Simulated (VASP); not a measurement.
# TaO2 (P4_2/mnm) in VASP: a series of runs

The runs below take TaO2 through relaxation of shape and atoms at fixed volume, with PBEsol.

Everything below comes from runs of VASP 6.6.1. Logs are shortened: lines on timing, memory, paths and dates and some standing lists are left out, and cuts for length are marked.

## Step 1: The cell of the first run

The structure is tetragonal, space group P4_2/mnm (No. 136). Conventional cell: a = 4.806 Å, b = 4.806 Å, c = 2.753 Å, α = 90.00°, β = 90.00°, γ = 90.00°. Within 2.6 Å of Ta (site symmetry mmm) lie 6 O at 1.94 to 2.01 Å. O (site symmetry m2m) has 3 Ta at 1.94 to 2.01 Å within 2.6 Å.

## Step 2: Relaxation of shape and atoms at fixed volume, PBEsol (10.60 Å³/atom)

INCAR

```
ALGO = Normal ; EDIFF = 1E-7
EDIFFG = -0.01 ; ENCUT = 600
GGA = PS ; IBRION = 2
ISIF = 4 ; ISMEAR = 0
LASPH = T ; LCHARG = F
LREAL = F ; LWAVE = F
NELM = 80 ; NSW = 50
PREC = Accurate ; SIGMA = 0.1
```

KPOINTS

```
k-points
0
Gamma
  8 8 12
```

POSCAR

```
TaO2
1.0
    4.8060107325      0.0000000000      0.0000000000
    0.0000000000      4.8060107325      0.0000000000
    0.0000000000      0.0000000000      2.7530779725
Ta O
2 4
Direct
    0.0000000000      0.0000000000      0.5000000000
    0.5000000000      0.5000000000      0.0000000000
    0.7149010427      0.2850989573      0.5000000000
    0.2850989573      0.7149010427      0.5000000000
    0.2149010427      0.2149010427      0.0000000000
    0.7850989573      0.7850989573      0.0000000000
```

Potentials or basis: VASP PAW PBE potentials, release 64 (Ta_pv, O).

On the command line:

```sh
$ cat potpaw_PBE.64/Ta_pv/POTCAR potpaw_PBE.64/O/POTCAR > POTCAR
$ mpirun -np 1 vasp_std > vasp.out
```

OUTCAR:

```text
EDIFF = 1E-7
   EDIFFG = -0.01
   ENCUT = 600
   GGA = PS
   IBRION = 2
   ISIF = 4
   ISMEAR = 0
   LASPH = T
   LREAL = F
   NELM = 80
   NSW = 50
   PREC = Accurate

 ion  position               nearest neighbor table
   1  0.000  0.000  0.500-   3 1.94   4 1.94   5 2.01   6 2.01   5 2.01   6 2.01
   2  0.500  0.500  0.000-   5 1.94   6 1.94   3 2.01   4 2.01   3 2.01   4 2.01
   3  0.715  0.285  0.500-   1 1.94   2 2.01   2 2.01
   4  0.285  0.715  0.500-   1 1.94   2 2.01   2 2.01
   5  0.215  0.215  0.000-   2 1.94   1 2.01   1 2.01
   6  0.785  0.785  0.000-   2 1.94   1 2.01   1 2.01

  LATTYP: Found a simple tetragonal cell.
 ALAT       =     4.8060107325
 C/A-ratio  =     0.5728405794

  Lattice vectors:

 A1 = (   4.8060107325,   0.0000000000,   0.0000000000)
 A2 = (   0.0000000000,   4.8060107325,   0.0000000000)
 A3 = (   0.0000000000,   0.0000000000,   2.7530779725)

Analysis of symmetry for initial positions (statically):
=====================================================================
 Subroutine PRICEL returns:
 Original cell was already a primitive cell.

 Routine SETGRP: Setting up the symmetry group for a
 simple tetragonal supercell.

 Subroutine GETGRP returns: Found 16 space group operations
 (whereof  8 operations were pure point group operations)
 out of a pool of 16 trial point group operations.

The static configuration has the point symmetry D_2h.
 The point group associated with its full space group is D_4h.

Analysis of symmetry for dynamics (positions and initial velocities):
=====================================================================
 Subroutine PRICEL returns:
 Original cell was already a primitive cell.

 Routine SETGRP: Setting up the symmetry group for a
 simple tetragonal supercell.

 Subroutine GETGRP returns: Found 16 space group operations
 (whereof  8 operations were pure point group operations)
 out of a pool of 16 trial point group operations.

The dynamic configuration has the point symmetry D_2h.
 The point group associated with its full space group is D_4h.

 Subroutine INISYM returns: Found 16 space group operations
 (whereof  8 operations are pure point group operations),
 and found     1 'primitive' translations

----------------------------------------------------------------------------------------

                                     Primitive cell

  volume of cell :      63.5899

  direct lattice vectors                    reciprocal lattice vectors
     4.806010732  0.000000000  0.000000000     0.208072777  0.000000000  0.000000000
     0.000000000  4.806010732  0.000000000     0.000000000  0.208072777  0.000000000
     0.000000000  0.000000000  2.753077972     0.000000000  0.000000000  0.363229814

  length of vectors
     4.806010732  4.806010732  2.753077972     0.208072777  0.208072777  0.363229814

  position of ions in fractional coordinates (direct lattice)
     0.000000000  0.000000000  0.500000000
     0.500000000  0.500000000  0.000000000
     0.714901043  0.285098957  0.500000000
     0.285098957  0.714901043  0.500000000
     0.214901043  0.214901043  0.000000000
     0.785098957  0.785098957  0.000000000

  ion indices of the primitive-cell ions
   primitive index   ion index
                 1           1
                 2           2
                 3           3
                 4           4
                 5           5
                 6           6

----------------------------------------------------------------------------------------

 KPOINTS: k-points

Automatic generation of k-mesh.
 Grid dimensions read from file:
 generate k-points for:    8    8   12

 Generating k-lattice:

  Cartesian coordinates                     Fractional coordinates (reciprocal lattice)
     0.026009097  0.000000000  0.000000000     0.125000000  0.000000000  0.000000000
     0.000000000  0.026009097  0.000000000     0.000000000  0.125000000  0.000000000
     0.000000000  0.000000000  0.030269151     0.000000000  0.000000000  0.083333333

  Length of vectors
     0.026009097  0.026009097  0.030269151

  Shift w.r.t. Gamma in fractional coordinates (k-lattice)
     0.000000000  0.000000000  0.000000000

 Subroutine IBZKPT returns following result:
 ===========================================

 Found    105 irreducible k-points:

 Following reciprocal coordinates:
            Coordinates               Weight
  0.000000  0.000000  0.000000      1.000000
  0.125000  0.000000  0.000000      4.000000
  0.250000  0.000000  0.000000      4.000000
  0.375000  0.000000  0.000000      4.000000
  0.500000  0.000000  0.000000      2.000000
  0.125000  0.125000  0.000000      4.000000
[... 16 lines left out ...]
  0.375000  0.125000  0.083333     16.000000
  0.500000  0.125000  0.083333      8.000000
 [... further k-points ...]
   k-points           NKPTS =    105   k-points in BZ     NKDIM =    105   number of bands    NBANDS=     27
   number of dos      NEDOS =    301   number of ions     NIONS =      6
   total plane-waves  NPLWV =  38400
   dimension x,y,z NGX =    40 NGY =   40 NGZ =   24
   dimension x,y,z NGXF=    80 NGYF=   80 NGZF=   48
   ions per type =               2   4
   NGX,Y,Z   is equivalent  to a cutoff of  13.84, 13.84, 14.49 a.u.
   NGXF,Y,Z  is equivalent  to a cutoff of  27.67, 27.67, 28.99 a.u.
 SYSTEM =  unknown system
   PREC   = accura    normal or accurate (medium, high low for compatibility)
   ISTART =      0    job   : 0-new  1-cont  2-samecut
   ICHARG =      2    charge: 1-file 2-atom 10-const
   ISPIN  =      1    spin polarized calculation?
   LNONCOLLINEAR =      F non collinear calculations
   LSORBIT =      F    spin-orbit coupling
   LASPH  =      T    aspherical Exc in radial PAW
   ENCUT  =  600.0 eV  44.10 Ry    6.64 a.u.   9.60  9.60  5.50*2*pi/ulx,y,z
   NELM   =     80;   NELMIN=  2; NELMDL= -5     # of ELM steps
   EDIFF  = 0.1E-06   stopping-criterion for ELM
   LREAL  =      F    real-space projection
   EDIFFG = -.1E-01   stopping-criterion for IOM
   NSW    =     50    number of steps for IOM
   IBRION =      2    ionic relax: 0-MD 1-quasi-New 2-CG
   NFREE  =      1    steps in history (QN), initial steepest desc. (CG)
   ISIF   =      4    stress and relaxation
   ISYM   =      2    0-nonsym 1-usesym 2-fastsym
   POTIM  = 0.5000    time-step for ionic-motion
   TEBEG  =    0.0;   TEEND  =   0.0 temperature during run
   PSTRESS=    0.0 pullay stress
   NELECT =      46.0000    total number of electrons
   NUPDOWN=      -1.0000    fix difference up-down
   EMIN   =  10.00;   EMAX   =-10.00  energy-range for DOS
   EFERMI =   0.00;   METHOD = LEGACY
   ISMEAR =     0;   SIGMA  =   0.10  broadening in eV -4-tet -1-fermi 0-gaus
   EFERMI_NEDOS =   21; number of points for ismear=-14 and -15
   IALGO  =     38    algorithm
   IMIX   =      4    mixing-type and parameters
     AMIX     =   0.40;   BMIX     =  1.00
     AMIX_MAG =   1.60;   BMIX_MAG =  1.00
  volume/ion in A,a.u.               =      10.60        71.52
  Fermi-wavevector in a.u.,A,eV,Ry     =   1.469597  2.777135 29.384692  2.159714
  Thomas-Fermi vector in A             =   2.584955
   LORBIT       =      0    0 simple, 1 ext, 2 COOP (PROOUT), +10 PAW based schemes
   GGA     = PS    functional components
   LHFCALC =     F    Hartree Fock is set to
   AEXX    =    0.0000 exact exchange contribution
   IVDW    =     0    specifies the selected vdW correction
   LEPSILON=     F    determine dielectric tensor
   LRPA    =     F    only Hartree local field effects (RPA)
 conjugate gradient relaxation of ions
 non-spin polarized calculation
 Gauss-broadening in eV      SIGMA  =   0.10
  energy-cutoff  :      600.00
  volume of cell :       63.59
 maximum number of plane-waves:      2154
 NGX is ok and might be reduce to    40
   NGX = 19   NGY = 19   NGZ = 11

--------------------------------------- Ionic step        1  -------------------------------------------

 number of electron      45.9999998 magnetization

 Free energy of the ion-electron system (eV)
  ---------------------------------------------------
  ext. energy  EPLUGINS =         0.00000000
  ---------------------------------------------------
  free energy    TOTEN  =       -61.15095087 eV

  energy without entropy =      -61.13582840  energy(sigma->0) =      -61.14338964

------------------------ aborting loop because EDIFF is reached ----------------------------------------

  FORCE on cell =-STRESS in cart. coord.  units (eV):
  Direction    XX          YY          ZZ          XY          YZ          ZX
  --------------------------------------------------------------------------------------
  -------------------------------------------------------------------------------------
  Total       13.0285937     13.0285937     13.1183766      0.0000000      0.0000000      0.0000000
  in kB      328.2616436    328.2616436    330.5237658      0.0000000      0.0000000      0.0000000
  external PRESSURE =     329.0156843 kB  Pullay stress =       0.0000000 kB
[... 105 lines left out ...]
  energy  without entropy=      -61.1359386702  energy(sigma->0) =      -61.14355356

--------------------------------------- Ionic step        4  -------------------------------------------

 number of electron      45.9999997 magnetization

 Free energy of the ion-electron system (eV)
  ---------------------------------------------------
  ext. energy  EPLUGINS =         0.00000000
  ---------------------------------------------------
  free energy    TOTEN  =       -61.15125525 eV

  energy without entropy =      -61.13598611  energy(sigma->0) =      -61.14362068

 E-fermi :   6.6010     XC(G=0): -12.2333

 val. band max:        6.5984185063   @ k =   0.3750   0.1250   0.4167
 cond. band min:       6.6075244769   @ k =   0.5000   0.0000   0.3333
 fundamental gap:      0.0091059706
 Fermi energy:         6.6010318428

 k-point     1 :       0.0000    0.0000    0.0000
  band No.  band energies     occupation
      1     -29.8227      2.00000
      2     -29.8227      2.00000
      3     -29.4320      2.00000
      4     -29.4320      2.00000
      5     -28.8751      2.00000
      6     -28.8285      2.00000
[... 709 lines left out ...]
     26       8.9263      0.00000
     27       9.5904      0.00000

 [... further k-points ...]

------------------------ aborting loop because EDIFF is reached ----------------------------------------

  FORCE on cell =-STRESS in cart. coord.  units (eV):
  Direction    XX          YY          ZZ          XY          YZ          ZX
  --------------------------------------------------------------------------------------
  -------------------------------------------------------------------------------------
  Total       13.0631893     13.0631893     12.9909839      0.0000000      0.0000000      0.0000000
  in kB      329.1332960    329.1332960    327.3140463      0.0000000      0.0000000      0.0000000
  external PRESSURE =     328.5268795 kB  Pullay stress =       0.0000000 kB
[... 21 lines left out ...]
  FREE ENERGIE OF THE ION-ELECTRON SYSTEM (eV)
  ---------------------------------------------------
  free  energy   TOTEN  =       -61.1512552513 eV

  energy  without entropy=      -61.1359861121  energy(sigma->0) =      -61.14362068

 reached required accuracy - stopping structural energy minimisation
```

Wall time 2.9 min (1 thread of Intel Xeon 6975P-C (Granite Rapids), shared host); peak memory 0.32 GiB.

What came out:

| Quantity | Value |
| --- | --- |
| Free energy | -61.1513 eV |
| Energy gained by relaxing | 0.1 meV/atom |
| Ionic steps | 4 |
| Pressure after relaxing | 32.9 GPa |
| Band gap on the k mesh | zero (bands 23 and 24 overlap by 3.17 eV) |

Forces in eV/Å, atoms in the order of the input:
```
Ta   0.000  0.000  0.000
Ta   0.000  0.000  0.000
O    0.002 -0.002  0.000
O   -0.002  0.002  0.000
O    0.002  0.002  0.000
O   -0.002 -0.002  0.000
```

Step by step:
```tsv
step	energy change (eV)	largest force (eV/Å)	pressure (GPa)	volume (Å³)
1	0.0000	0.0622	32.90	63.59
2	-0.0001	0.0394	32.84	63.59
3	-0.0002	0.0061	32.87	63.59
4	-0.0003	0.0028	32.85	63.59
```

Final structure:
```cif
data_structure
_symmetry_space_group_name_H-M 'P 1'
_symmetry_Int_Tables_number 1
_cell_length_a 4.8070
_cell_length_b 4.8070
_cell_length_c 2.7520
_cell_angle_alpha 90.000
_cell_angle_beta 90.000
_cell_angle_gamma 90.000
_cell_volume 63.59
loop_
_atom_site_label
_atom_site_type_symbol
_atom_site_fract_x
_atom_site_fract_y
_atom_site_fract_z
_atom_site_occupancy
Ta1 Ta 0.00000 0.00000 0.50000 1
Ta2 Ta 0.50000 0.50000 0.00000 1
O1 O 0.71525 0.28475 0.50000 1
O2 O 0.28475 0.71525 0.50000 1
O3 O 0.21525 0.21525 0.00000 1
O4 O 0.78475 0.78475 0.00000 1
```

Levels at points of the mesh, in eV from the Fermi level:
```csv
k point,band 21,band 22,band 23,band 24,band 25,band 26
"(0.00, 0.00, 0.00)",-3.95,-3.46,-2.05,-1.58,0.46,2.08
"(0.50, 0.00, 0.00)",-4.30,-4.30,-0.89,-0.89,2.61,2.61
"(0.50, 0.50, 0.00)",-4.29,-4.29,-1.86,-1.86,2.15,2.15
"(0.00, 0.00, 0.50)",-4.78,-4.78,1.32,1.32,1.86,1.86
"(0.50, 0.00, 0.50)",-4.69,-4.69,-0.68,-0.68,2.55,2.55
"(0.50, 0.50, 0.50)",-4.19,-4.19,0.75,0.75,1.22,1.22
```

Caveat: the PAW data sets were made with another functional, which shifts forces and pressure a little; spin-orbit coupling is left out, which moves the levels of the heavy elements.

## Step 3: Relaxation of shape and atoms at fixed volume, PBEsol (12.81 Å³/atom)

This run uses another cell than the first one, of 12.81 Å³/atom.

INCAR

```
ALGO = Normal
EDIFF = 1E-6
EDIFFG = -0.01
ENCUT = 600
GGA = PS
IBRION = 2
ISIF = 4
ISMEAR = 0
LASPH = T
LCHARG = F
LREAL = F
LWAVE = F
NELM = 80
NSW = 50
PREC = Accurate
SIGMA = 0.1
```

KPOINTS is that of step 2.

POSCAR

```
TaO2
1.0
    5.1045915579      0.0000000000      0.0000000000
    0.0000000000      5.1045915579      0.0000000000
    0.0000000000      0.0000000000      2.9499678393
Ta O
2 4
Direct
    0.0000000000      0.0000000000      0.5000000000
    0.5000000000      0.5000000000      0.0000000000
    0.7115386822      0.2884613178      0.5000000000
    0.2884613178      0.7115386822      0.5000000000
    0.2115386822      0.2115386822      0.0000000000
    0.7884613178      0.7884613178      0.0000000000
```

Potentials or basis: VASP PAW PBE potentials, release 64 (Ta_pv, O).

On the command line:

```sh
$ cat potpaw_PBE.64/Ta_pv/POTCAR potpaw_PBE.64/O/POTCAR > POTCAR
$ mpirun -np 1 vasp_std > vasp.out
```

It took 5.8 min on 1 thread of Intel Xeon 6975P-C (Granite Rapids), shared host; peak memory 0.36 GiB.

The run converged. Its results:

| Property | Result |
| --- | --- |
| Free energy | -61.3095 eV |
| Energy gained by relaxing | 0.4 meV/atom |
| Ionic steps | 5 |
| Pressure after relaxing | -20.5 GPa |
| Band gap on the k mesh | zero (bands 23 and 24 overlap by 2.34 eV) |

Stress tensor (GPa, compression positive):
```
-20.47   0.00   0.00
  0.00 -20.47   0.00
  0.00   0.00 -20.59
```

The path:
```
step  energy change (eV)  largest force (eV/Å)  pressure (GPa)  volume (Å³)
   1              0.0000                0.1107          -20.82        76.87
   2             -0.0017                0.0530          -20.68        76.87
   3             -0.0021                0.0102          -20.55        76.87
   4             -0.0026                0.0029          -20.53        76.87
   5             -0.0026                0.0015          -20.51        76.87
```

Final structure:
```xyz
6
Lattice="5.0989 0.0000 0.0000 0.0000 5.0989 0.0000 0.0000 0.0000 2.9565" Properties=species:S:1:pos:R:3 pbc="T T T"
Ta    0.0000    0.0000    1.4783
Ta    2.5495    2.5495    0.0000
O     3.6194    1.4796    1.4783
O     1.4796    3.6194    1.4783
O     1.0699    1.0699    0.0000
O     4.0290    4.0290    0.0000
```

Levels at points of the mesh, in eV from the Fermi level:
```csv
k point,band 19,band 20,band 21,band 22,band 23,band 24,band 25,band 26,band 27
"(0.00, 0.00, 0.00)",-3.74,-3.74,-3.55,-3.06,-1.46,-1.16,0.44,1.41,1.41
"(0.50, 0.00, 0.00)",-4.19,-4.19,-3.69,-3.69,-0.61,-0.61,1.99,1.99,2.03
"(0.50, 0.50, 0.00)",-4.45,-4.45,-3.88,-3.88,-1.34,-1.34,1.45,1.45,2.31
"(0.00, 0.00, 0.50)",-4.97,-4.97,-4.24,-4.24,1.01,1.01,1.25,1.25,3.54
"(0.50, 0.00, 0.50)",-4.92,-4.92,-3.98,-3.98,-0.49,-0.49,1.86,1.86,3.52
"(0.50, 0.50, 0.50)",-4.26,-4.26,-3.68,-3.68,0.60,0.60,0.86,0.86,3.58
```

Caveat: the PAW data sets were made with another functional, which shifts forces and pressure a little; spin-orbit coupling is left out, which moves the levels of the heavy elements.
